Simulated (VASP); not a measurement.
Write the native input for VASP 6.6.1 that does the following.

| Quantity | Value |
| --- | --- |
| Task | md scan |
| Functional | PBE |
| Potentials or basis | VASP PAW PBE potentials, release 64 (Ga, N) |
| Cutoff | 400 eV |
| k mesh | 8 × 8 × 8 |
| Occupations | gaussian, width 0.03 eV |
| Spin | no spin polarisation |
| Mode name | optical mode at Gamma along x |
| Step ang | 0.08 |
| Start ang | -0.32 |
| Mode mass amu | 11.6638 |
| Ladder | scan |
| Ladder role | point |
| Ladder axis | EDIFF |
| Ladder value | 1e-08 |
| Further INCAR settings | ALGO = Normal; EDIFF = 1e-08; ISYM = 0; IBRION = 0; POTIM = 1; NSW = 9 |

The structure of GaN lies in POSCAR:

```
GaN
1.0
    0.0000000000      2.1352350000      2.1352350000
    2.1352350000      0.0000000000      2.1352350000
    2.1352350000      2.1352350000      0.0000000000
Ga N
1 1
Direct
    0.0125354041     -0.0125354041     -0.0125354041
    0.4376022001      0.5623977999      0.5623977999

    0.0133830168   0.0000000000   0.0000000000
   -0.0666169832   0.0000000000   0.0000000000
```

Measurements of this composition are mostly on another form, of space group No. 186.

The input as run:

INCAR

```
GGA = PE
PREC = Accurate
ENCUT = 400
EDIFF = 1E-8
ALGO = Normal
LREAL = False
LASPH = True
ISMEAR = 0
SIGMA = 0.03
ISYM = 0
LWAVE = False
LCHARG = False
IBRION = 0
SMASS = -2
POTIM = 1
NSW = 9
NELMIN = 4
KPAR = 2
```

KPOINTS

```
Automatic mesh
0
Gamma
  8 8 8
  0 0 0
```

Potentials or basis: VASP PAW PBE potentials, release 64 (Ga, N).

The run is started by

```bash
$ cat potpaw_PBE.64/Ga/POTCAR potpaw_PBE.64/N/POTCAR > POTCAR
$ mpirun -np 2 vasp_std > vasp.out
```

It took 29 s on 2 MPI ranks on Intel(R) Xeon(R) 6975P-C (Granite Rapids), with other jobs on the host, peak memory 0.17 GiB a rank.
